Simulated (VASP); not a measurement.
# Ti3NbAl2 (P-3m1) in VASP: notebook

The runs below take Ti3NbAl2 through single point, with PBEsol.

Everything below comes from runs of VASP 6.6.1. Logs are shortened: lines on timing, memory, paths and dates and some standing lists are left out, and cuts for length are marked.

## 1. The cell of the first run

The structure is trigonal, space group P-3m1 (No. 164). Conventional cell: a = 4.625 Å, b = 4.625 Å, c = 5.516 Å, α = 90.00°, β = 90.00°, γ = 120.00°. Ti (site symmetry 3m) has 5 Al at 2.68 to 2.79 Å and 3 Nb at 2.95 Å and 3 Ti at 3.06 Å within 3.5 Å. Ti (site symmetry -3m) has 2 Nb at 2.76 Å and 6 Al at 2.96 Å and 6 Ti at 3.06 Å within 3.6 Å. Al (site symmetry 3m) has 8 Ti at 2.68 to 2.96 Å and 3 Nb at 3.05 Å within 3.5 Å. Nb (site symmetry -3m) has 8 Ti at 2.76 to 2.95 Å and 6 Al at 3.05 Å within 3.6 Å.

## 2. Single point, PBEsol

INCAR

```
PREC = Accurate ; ENCUT = 520
EDIFF = 1E-6 ; ISMEAR = -1
SIGMA = 0.1 ; LREAL = F
LASPH = T ; NELM = 60
ALGO = Normal ; ISIF = 2
LWAVE = F ; LCHARG = T
GGA = PS ; LELF = T
LVHAR = T ; NBANDS = 36
```

KPOINTS

```
regular mesh
0
Gamma
  6 6 4
```

POSCAR

```
Ti3NbAl2
1.0
    4.6249345043      0.0000000000      0.0000000000
   -2.3124672521      4.0053126836      0.0000000000
    0.0000000000      0.0000000000      5.5157348171
Ti Al Nb
3 2 1
Direct
    0.3333333333      0.6666666667      0.7283000000
    0.6666666667      0.3333333333      0.2717000000
    0.0000000000      0.0000000000      0.0000000000
    0.3333333333      0.6666666667      0.2335100000
    0.6666666667      0.3333333333      0.7664900000
    0.0000000000      0.0000000000      0.5000000000
```

Potentials or basis: VASP PAW PBE potentials, release 64 (Ti_sv, Al, Nb_sv).

Run with:

```
$ cat potpaw_PBE.64/Ti_sv/POTCAR potpaw_PBE.64/Al/POTCAR potpaw_PBE.64/Nb_sv/POTCAR > POTCAR
$ mpirun -np 1 vasp_std > vasp.out
```

OUTCAR:

```text
PREC = Accurate
   ENCUT = 520
   EDIFF = 1E-6
   ISMEAR = -1
   LREAL = F
   LASPH = T
   NELM = 60
   ISIF = 2
   GGA = PS

 ion  position               nearest neighbor table
   1  0.333  0.667  0.728-   5 2.68   5 2.68   5 2.68   4 2.73   4 2.79   6 2.95   6 2.95   6 2.95

   2  0.667  0.333  0.272-   4 2.68   4 2.68   4 2.68   5 2.73   5 2.79   6 2.95   6 2.95   6 2.95

   3  0.000  0.000  0.000-   6 2.76   6 2.76   4 2.96   5 2.96   5 2.96   4 2.96   5 2.96   4 2.96

   4  0.333  0.667  0.234-   2 2.68   2 2.68   2 2.68   1 2.73   1 2.79   3 2.96   3 2.96   3 2.96
                             6 3.05   6 3.05   6 3.05
   5  0.667  0.333  0.766-   1 2.68   1 2.68   1 2.68   2 2.73   2 2.79   3 2.96   3 2.96   3 2.96
                             6 3.05   6 3.05   6 3.05
   6  0.000  0.000  0.500-   3 2.76   3 2.76   1 2.95   2 2.95   2 2.95   1 2.95   2 2.95   1 2.95
                             5 3.05   4 3.05   5 3.05   4 3.05   4 3.05   5 3.05

  LATTYP: Found a hexagonal cell.
 ALAT       =     4.6249345043
 C/A-ratio  =     1.1926082006

  Lattice vectors:

 A1 = (   4.6249345043,   0.0000000000,   0.0000000000)
 A2 = (  -2.3124672521,   4.0053126836,   0.0000000000)
 A3 = (   0.0000000000,   0.0000000000,   5.5157348171)

Analysis of symmetry for initial positions (statically):
=====================================================================
 Subroutine PRICEL returns:
 Original cell was already a primitive cell.

 Routine SETGRP: Setting up the symmetry group for a
 hexagonal supercell.

 Subroutine GETGRP returns: Found 12 space group operations
 (whereof 12 operations were pure point group operations)
 out of a pool of 24 trial point group operations.

The static configuration has the point symmetry D_3d.

Analysis of symmetry for dynamics (positions and initial velocities):
=====================================================================
 Subroutine PRICEL returns:
 Original cell was already a primitive cell.

 Routine SETGRP: Setting up the symmetry group for a
 hexagonal supercell.

 Subroutine GETGRP returns: Found 12 space group operations
 (whereof 12 operations were pure point group operations)
 out of a pool of 24 trial point group operations.

The dynamic configuration has the point symmetry D_3d.

 Subroutine INISYM returns: Found 12 space group operations
 (whereof 12 operations are pure point group operations),
 and found     1 'primitive' translations

----------------------------------------------------------------------------------------

                                     Primitive cell

  volume of cell :     102.1752

  direct lattice vectors                    reciprocal lattice vectors
     4.624934504  0.000000000  0.000000000     0.216219278  0.124834199  0.000000000
    -2.312467252  4.005312684  0.000000000     0.000000000  0.249668398  0.000000000
     0.000000000  0.000000000  5.515734817     0.000000000  0.000000000  0.181299506

  length of vectors
     4.624934504  4.624936160  5.515734817     0.249668487  0.249668398  0.181299506

  position of ions in fractional coordinates (direct lattice)
     0.333333333  0.666666667  0.728300000
     0.666666667  0.333333333  0.271700000
     0.000000000  0.000000000  0.000000000
     0.333333333  0.666666667  0.233510000
     0.666666667  0.333333333  0.766490000
     0.000000000  0.000000000  0.500000000

  ion indices of the primitive-cell ions
   primitive index   ion index
                 1           1
                 2           2
                 3           3
                 4           4
                 5           5
                 6           6

----------------------------------------------------------------------------------------

 KPOINTS: regular mesh

Automatic generation of k-mesh.
 Grid dimensions read from file:
 generate k-points for:    6    6    4

 Generating k-lattice:

  Cartesian coordinates                     Fractional coordinates (reciprocal lattice)
     0.036036546  0.020805700  0.000000000     0.166666667 -0.000000000  0.000000000
     0.000000000  0.041611400  0.000000000     0.000000000  0.166666667  0.000000000
     0.000000000  0.000000000  0.045324877     0.000000000  0.000000000  0.250000000

  Length of vectors
     0.041611415  0.041611400  0.045324877

  Shift w.r.t. Gamma in fractional coordinates (k-lattice)
     0.000000000  0.000000000  0.000000000

 Subroutine IBZKPT returns following result:
 ===========================================

 Found     24 irreducible k-points:

 Following reciprocal coordinates:
            Coordinates               Weight
  0.000000  0.000000  0.000000      1.000000
  0.166667 -0.000000  0.000000      6.000000
  0.333333  0.000000  0.000000      6.000000
  0.500000 -0.000000  0.000000      3.000000
  0.166667  0.166667  0.000000      6.000000
  0.333333  0.166667  0.000000     12.000000
[... 16 lines left out ...]
  0.333333  0.166667  0.500000     12.000000
  0.333333  0.333333  0.500000      2.000000
   k-points           NKPTS =     24   k-points in BZ     NKDIM =     24   number of bands    NBANDS=     36
   number of dos      NEDOS =    301   number of ions     NIONS =      6
   total plane-waves  NPLWV =  54432
   dimension x,y,z NGX =    36 NGY =   36 NGZ =   42
   dimension x,y,z NGXF=    72 NGYF=   72 NGZF=   84
   ions per type =               3   2   1
   NGX,Y,Z   is equivalent  to a cutoff of  12.94, 12.94, 12.66 a.u.
   NGXF,Y,Z  is equivalent  to a cutoff of  25.88, 25.88, 25.32 a.u.
 SYSTEM =  unknown system
   PREC   = accura    normal or accurate (medium, high low for compatibility)
   ISTART =      0    job   : 0-new  1-cont  2-samecut
   ICHARG =      2    charge: 1-file 2-atom 10-const
   ISPIN  =      1    spin polarized calculation?
   LNONCOLLINEAR =      F non collinear calculations
   LSORBIT =      F    spin-orbit coupling
   LASPH  =      T    aspherical Exc in radial PAW
   ENCUT  =  520.0 eV  38.22 Ry    6.18 a.u.   8.60  8.60 10.26*2*pi/ulx,y,z
   NELM   =     60;   NELMIN=  2; NELMDL= -5     # of ELM steps
   EDIFF  = 0.1E-05   stopping-criterion for ELM
   LREAL  =      F    real-space projection
   EDIFFG = 0.1E-04   stopping-criterion for IOM
   NSW    =      0    number of steps for IOM
   IBRION =     -1    ionic relax: 0-MD 1-quasi-New 2-CG
   NFREE  =      0    steps in history (QN), initial steepest desc. (CG)
   ISIF   =      2    stress and relaxation
   ISYM   =      2    0-nonsym 1-usesym 2-fastsym
   POTIM  = 0.5000    time-step for ionic-motion
   TEBEG  =    0.0;   TEEND  =   0.0 temperature during run
   PSTRESS=    0.0 pullay stress
   NELECT =      55.0000    total number of electrons
   NUPDOWN=      -1.0000    fix difference up-down
   EMIN   =  10.00;   EMAX   =-10.00  energy-range for DOS
   EFERMI =   0.00;   METHOD = LEGACY
   ISMEAR =    -1;   SIGMA  =   0.10  broadening in eV -4-tet -1-fermi 0-gaus
   EFERMI_NEDOS =   21; number of points for ismear=-14 and -15
   IALGO  =     38    algorithm
   IMIX   =      4    mixing-type and parameters
     AMIX     =   0.40;   BMIX     =  1.00
     AMIX_MAG =   1.60;   BMIX_MAG =  1.00
  volume/ion in A,a.u.               =      17.03       114.92
  Fermi-wavevector in a.u.,A,eV,Ry     =   1.331723  2.516592 24.129747  1.773486
  Thomas-Fermi vector in A             =   2.460712
   LORBIT       =      0    0 simple, 1 ext, 2 COOP (PROOUT), +10 PAW based schemes
   GGA     = PS    functional components
   LHFCALC =     F    Hartree Fock is set to
   AEXX    =    0.0000 exact exchange contribution
   IVDW    =     0    specifies the selected vdW correction
   LEPSILON=     F    determine dielectric tensor
   LRPA    =     F    only Hartree local field effects (RPA)
 non-spin polarized calculation
  energy-cutoff  :      520.00
  volume of cell :      102.18
 maximum number of plane-waves:      2804
 NGX is ok and might be reduce to    36
   NGX = 17   NGY = 17   NGZ = 21

 number of electron      54.9999988 magnetization

 Free energy of the ion-electron system (eV)
  ---------------------------------------------------
  ext. energy  EPLUGINS =         0.00000000
  ---------------------------------------------------
  free energy    TOTEN  =       -46.09858801 eV

  energy without entropy =      -45.91577029  energy(sigma->0) =      -46.00717915

 E-fermi :   8.3308     XC(G=0): -11.4137

 val. band max:        8.2785737328   @ k =   0.3333   0.1667   0.5000
 cond. band min:       8.3772124218   @ k =   0.3333   0.1667   0.2500
 fundamental gap:      0.0986386890
 Fermi energy:         8.3307817605

 k-point     1 :       0.0000    0.0000    0.0000
  band No.  band energies     occupation
      1     -48.0636      2.00000
      2     -48.0401      2.00000
      3     -48.0110      2.00000
      4     -45.8282      2.00000
      5     -24.4914      2.00000
      6     -24.4823      2.00000
[... 28 lines left out ...]
     35      11.2809      0.00000
     36      11.2809      0.00000

 k-point     2 :       0.1667   -0.0000    0.0000
  band No.  band energies     occupation
      1     -48.0605      2.00000
      2     -48.0403      2.00000
      3     -48.0136      2.00000
      4     -45.8285      2.00000
      5     -24.5139      2.00000
      6     -24.4905      2.00000
[... 28 lines left out ...]
     35      11.0403      0.00000
     36      11.0955      0.00000

 k-point     3 :       0.3333    0.0000    0.0000
  band No.  band energies     occupation
      1     -48.0525      2.00000
      2     -48.0410      2.00000
      3     -48.0202      2.00000
      4     -45.8290      2.00000
      5     -24.5302      2.00000
      6     -24.5045      2.00000
[... 28 lines left out ...]
     35      10.8064      0.00000
     36      10.8289      0.00000
[... 742 lines left out ...]
 k-point    23 :       0.3333    0.1667    0.5000
  band No.  band energies     occupation
      1     -48.0456      2.00000
      2     -48.0424      2.00000
      3     -48.0245      2.00000
      4     -45.8311      2.00000
      5     -24.5354      2.00000
      6     -24.5206      2.00000
[... 28 lines left out ...]
     35      10.3021      0.00000
     36      10.4802      0.00000

 k-point    24 :       0.3333    0.3333    0.5000
  band No.  band energies     occupation
      1     -48.0421      2.00000
      2     -48.0421      2.00000
      3     -48.0282      2.00000
      4     -45.8312      2.00000
      5     -24.5373      2.00000
      6     -24.5373      2.00000
[... 28 lines left out ...]
     35      10.5559      0.00000
     36      10.5559      0.00000

------------------------ aborting loop because EDIFF is reached ----------------------------------------

  FORCE on cell =-STRESS in cart. coord.  units (eV):
  Direction    XX          YY          ZZ          XY          YZ          ZX
  --------------------------------------------------------------------------------------
  -------------------------------------------------------------------------------------
  Total       -3.8796854     -3.8796891     -3.7080814     -0.0000000      0.0000000     -0.0000000
  in kB      -60.8361472    -60.8362053    -58.1452782     -0.0000000      0.0000000     -0.0000000
  external PRESSURE =     -59.9392102 kB  Pullay stress =       0.0000000 kB

 VOLUME and BASIS-vectors are now :
 -----------------------------------------------------------------------------
  energy-cutoff  :      520.00
  volume of cell :      102.18
      direct lattice vectors                 reciprocal lattice vectors
     4.624934504  0.000000000  0.000000000     0.216219278  0.124834199  0.000000000
    -2.312467252  4.005312684  0.000000000     0.000000000  0.249668398  0.000000000
     0.000000000  0.000000000  5.515734817     0.000000000  0.000000000  0.181299506

 POSITION                                       TOTAL-FORCE (eV/Angst)
 -----------------------------------------------------------------------------------
     -0.00000      2.67021      4.01711         0.000000     -0.000000     -0.106803
      2.31247      1.33510      1.49863        -0.000000      0.000000      0.106803
      0.00000      0.00000      0.00000         0.000000     -0.000000      0.000000
     -0.00000      2.67021      1.28798         0.000000     -0.000000      0.067137
      2.31247      1.33510      4.22776         0.000000     -0.000000     -0.067137
      0.00000      0.00000      2.75787         0.000000     -0.000000      0.000000
 -----------------------------------------------------------------------------------
    total drift:                               -0.000000      0.000000      0.000000

  FREE ENERGIE OF THE ION-ELECTRON SYSTEM (eV)
  ---------------------------------------------------
  free  energy   TOTEN  =       -46.0985880125 eV

  energy  without entropy=      -45.9157702930  energy(sigma->0) =      -46.00717915
```

It took 3.5 min on 1 thread of AMD EPYC 7R13, shared host; peak memory 0.24 GiB.

What came out:

* Free energy: -46.0986 eV
* Pressure: -6.0 GPa
* Largest force: 0.107 eV/Å
* Band gap on the k mesh: zero (an odd number of electrons rules out a gap without spin polarisation)

Forces in eV/Å, atoms in the order of the input:
```
Ti   0.000  0.000 -0.107
Ti   0.000  0.000  0.107
Ti   0.000  0.000  0.000
Al   0.000  0.000  0.067
Al   0.000  0.000 -0.067
Nb   0.000  0.000  0.000
```

Levels at points of the mesh, in eV from the Fermi level:
```tsv
k point	band 25	band 26	band 27	band 28	band 29	band 30	band 31	band 32
(0.00, 0.00, 0.00)	-0.95	-0.95	-0.80	-0.80	1.41	1.41	1.52	1.84
(0.50, 0.00, 0.00)	-0.68	-0.55	-0.35	-0.25	0.67	0.73	0.93	0.96
(0.00, 0.00, 0.50)	-0.87	-0.87	-0.40	-0.40	1.26	1.39	2.04	2.04
(0.50, 0.00, 0.50)	-0.64	-0.50	-0.18	-0.06	0.14	0.94	1.06	1.26
```

Caveat: the cell stands under tension; the PAW data sets were made with another functional, which shifts forces and pressure a little.

## 3. Single point, PBEsol

This run uses another cell than the first one, of 17.47 Å³/atom.

INCAR

```
SYSTEM = Ti3NbAl2
PREC     = Accurate       ! precision mode
ENCUT    = 520            ! plane-wave cutoff, eV
EDIFF    = 1E-7           ! SCF threshold, eV
ISMEAR   = -1             ! smearing method
SIGMA    = 0.1            ! smearing width, eV
LREAL    = .False.        ! projectors in reciprocal space
LASPH    = .True.         ! aspherical terms in the spheres
NELM     = 80             ! most SCF steps
ALGO     = Normal         ! electronic algorithm
ISIF     = 2              ! what is computed and relaxed
LWAVE    = .False.        ! write WAVECAR
LCHARG   = .False.        ! write CHGCAR
GGA      = PS             ! functional
NBANDS   = 36             ! bands
```

KPOINTS

```
Automatic mesh
0
Gamma
  6 6 4
  0 0 0
```

Edit POSCAR of step 2 so:

```diff
@@ -2,5 +2,5 @@
 1.0
-    4.6249345043      0.0000000000      0.0000000000
-   -2.3124672521      4.0053126836      0.0000000000
-    0.0000000000      0.0000000000      5.5157348171
+    4.6646354548      0.0000000000      0.0000000000
+   -2.3323177274      4.0396947317      0.0000000000
+    0.0000000000      0.0000000000      5.5630824962
 Ti Al Nb
```

Potentials or basis: VASP PAW PBE potentials, release 64 (Ti_sv, Al, Nb_sv).

Run with:

```
$ cat potpaw_PBE.64/Ti_sv/POTCAR potpaw_PBE.64/Al/POTCAR potpaw_PBE.64/Nb_sv/POTCAR > POTCAR
$ mpirun -np 1 vasp_std > vasp.out
```

Wall time 3.6 min (1 thread of AMD EPYC 7R13, shared host); peak memory 0.24 GiB.

Results (log left out):

```yaml
Free_energy: -45.9778 eV
Pressure: -8.7 GPa
Largest_force: 0.140 eV/Å
Band_gap_on_the_k_mesh: zero (an odd number of electrons rules out a gap without spin polarisation)
```

Forces on the atoms (eV/Å):
```
Ti   0.000  0.000 -0.140
Ti   0.000  0.000  0.140
Ti   0.000  0.000  0.000
Al   0.000  0.000  0.098
Al   0.000  0.000 -0.098
Nb   0.000  0.000  0.000
```

Stress tensor (GPa, compression positive):
```
-8.79  0.00  0.00
 0.00 -8.79  0.00
 0.00  0.00 -8.38
```

Levels at points of the mesh, in eV from the Fermi level:
| k point | band 24 | band 25 | band 26 | band 27 | band 28 | band 29 | band 30 | band 31 | band 32 | band 33 |
| --- | --- | --- | --- | --- | --- | --- | --- | --- | --- | --- |
| (0.00, 0.00, 0.00) | -1.21 | -0.92 | -0.92 | -0.79 | -0.79 | 1.37 | 1.37 | 1.48 | 1.75 | 2.16 |
| (0.50, 0.00, 0.00) | -0.96 | -0.70 | -0.53 | -0.33 | -0.23 | 0.66 | 0.71 | 0.90 | 0.92 | 1.37 |
| (0.00, 0.00, 0.50) | -1.23 | -0.85 | -0.85 | -0.39 | -0.39 | 1.20 | 1.32 | 1.97 | 1.97 | 2.06 |
| (0.50, 0.00, 0.50) | -0.91 | -0.62 | -0.48 | -0.17 | -0.05 | 0.13 | 0.90 | 1.03 | 1.23 | 1.47 |

Caveat: the cell stands under tension; the PAW data sets were made with another functional, which shifts forces and pressure a little.

## 4. Single point, PBEsol

This run uses another cell than the first one, of 17.91 Å³/atom.

INCAR

```
ALGO = Normal ; EDIFF = 1E-6
ENCUT = 520 ; GGA = PS
ISIF = 2 ; ISMEAR = -1
LASPH = T ; LCHARG = F
LREAL = F ; LWAVE = F
NBANDS = 36 ; NELM = 100
PREC = Accurate ; SIGMA = 0.1
```

KPOINTS

```
k-points
0
Gamma
  6 6 4
```

Edit POSCAR of step 3 so:

```diff
@@ -2,5 +2,5 @@
 1.0
-    4.6646354548      0.0000000000      0.0000000000
-   -2.3323177274      4.0396947317      0.0000000000
-    0.0000000000      0.0000000000      5.5630824962
+    4.7036718759      0.0000000000      0.0000000000
+   -2.3518359380      4.0735012802      0.0000000000
+    0.0000000000      0.0000000000      5.6096376522
 Ti Al Nb
```

Run with:

```
$ cat potpaw_PBE.64/Ti_sv/POTCAR potpaw_PBE.64/Al/POTCAR potpaw_PBE.64/Nb_sv/POTCAR > POTCAR
$ mpirun -np 1 vasp_std > vasp.out
```

Run time: 3.4 min. Hardware: 1 thread of AMD EPYC 7R13, shared host; peak memory 0.24 GiB.

Results (log left out):

- Free energy: -45.8157 eV
- Pressure: -11.0 GPa
- Largest force: 0.171 eV/Å
- Band gap on the k mesh: zero (an odd number of electrons rules out a gap without spin polarisation)

Forces in eV/Å, atoms in the order of the input:
```
Ti   0.000  0.000 -0.171
Ti   0.000  0.000  0.171
Ti   0.000  0.000  0.000
Al   0.000  0.000  0.126
Al   0.000  0.000 -0.126
Nb   0.000  0.000  0.000
```

Stress tensor (GPa, compression positive):
```
-11.17   0.00   0.00
  0.00 -11.17   0.00
  0.00   0.00 -10.62
```

Levels at points of the mesh, in eV from the Fermi level:
| k point | band 26 | band 27 | band 28 | band 29 | band 30 | band 31 |
| --- | --- | --- | --- | --- | --- | --- |
| (0.00, 0.00, 0.00) | -0.90 | -0.78 | -0.78 | 1.32 | 1.32 | 1.43 |
| (0.50, 0.00, 0.00) | -0.50 | -0.32 | -0.22 | 0.64 | 0.69 | 0.87 |
| (0.00, 0.00, 0.50) | -0.82 | -0.37 | -0.37 | 1.14 | 1.27 | 1.91 |
| (0.50, 0.00, 0.50) | -0.46 | -0.17 | -0.04 | 0.13 | 0.87 | 1.00 |

Caveat: the cell stands under tension; the PAW data sets were made with another functional, which shifts forces and pressure a little.

## 5. The runs side by side

| cell | gap on the mesh (eV) | pressure (GPa) | largest force (eV/Å) |
| --- | --- | --- | --- |
| a = 4.625, b = 4.625, c = 5.516 Å, angles 90.0, 90.0, 120.0°, 6 atoms | none | -6.0 | 0.11 |
| a = 4.665, b = 4.665, c = 5.563 Å, angles 90.0, 90.0, 120.0°, 6 atoms | none | -8.7 | 0.14 |
| a = 4.704, b = 4.704, c = 5.610 Å, angles 90.0, 90.0, 120.0°, 6 atoms | none | -11.0 | 0.17 |

Alike in all rows: task single point; level PBEsol; potentials or basis VASP PAW PBE potentials, release 64 (Ti_sv, Al, Nb_sv); no spin polarisation; k mesh 6 × 6 × 4; cutoff (eV) 520; smearing fermi-dirac 0.1 eV.

Caveats: the cell stands under tension; the PAW data sets were made with another functional, which shifts forces and pressure a little.

Total energies depend on the potentials used, so only differences within one code and one set of settings carry meaning.
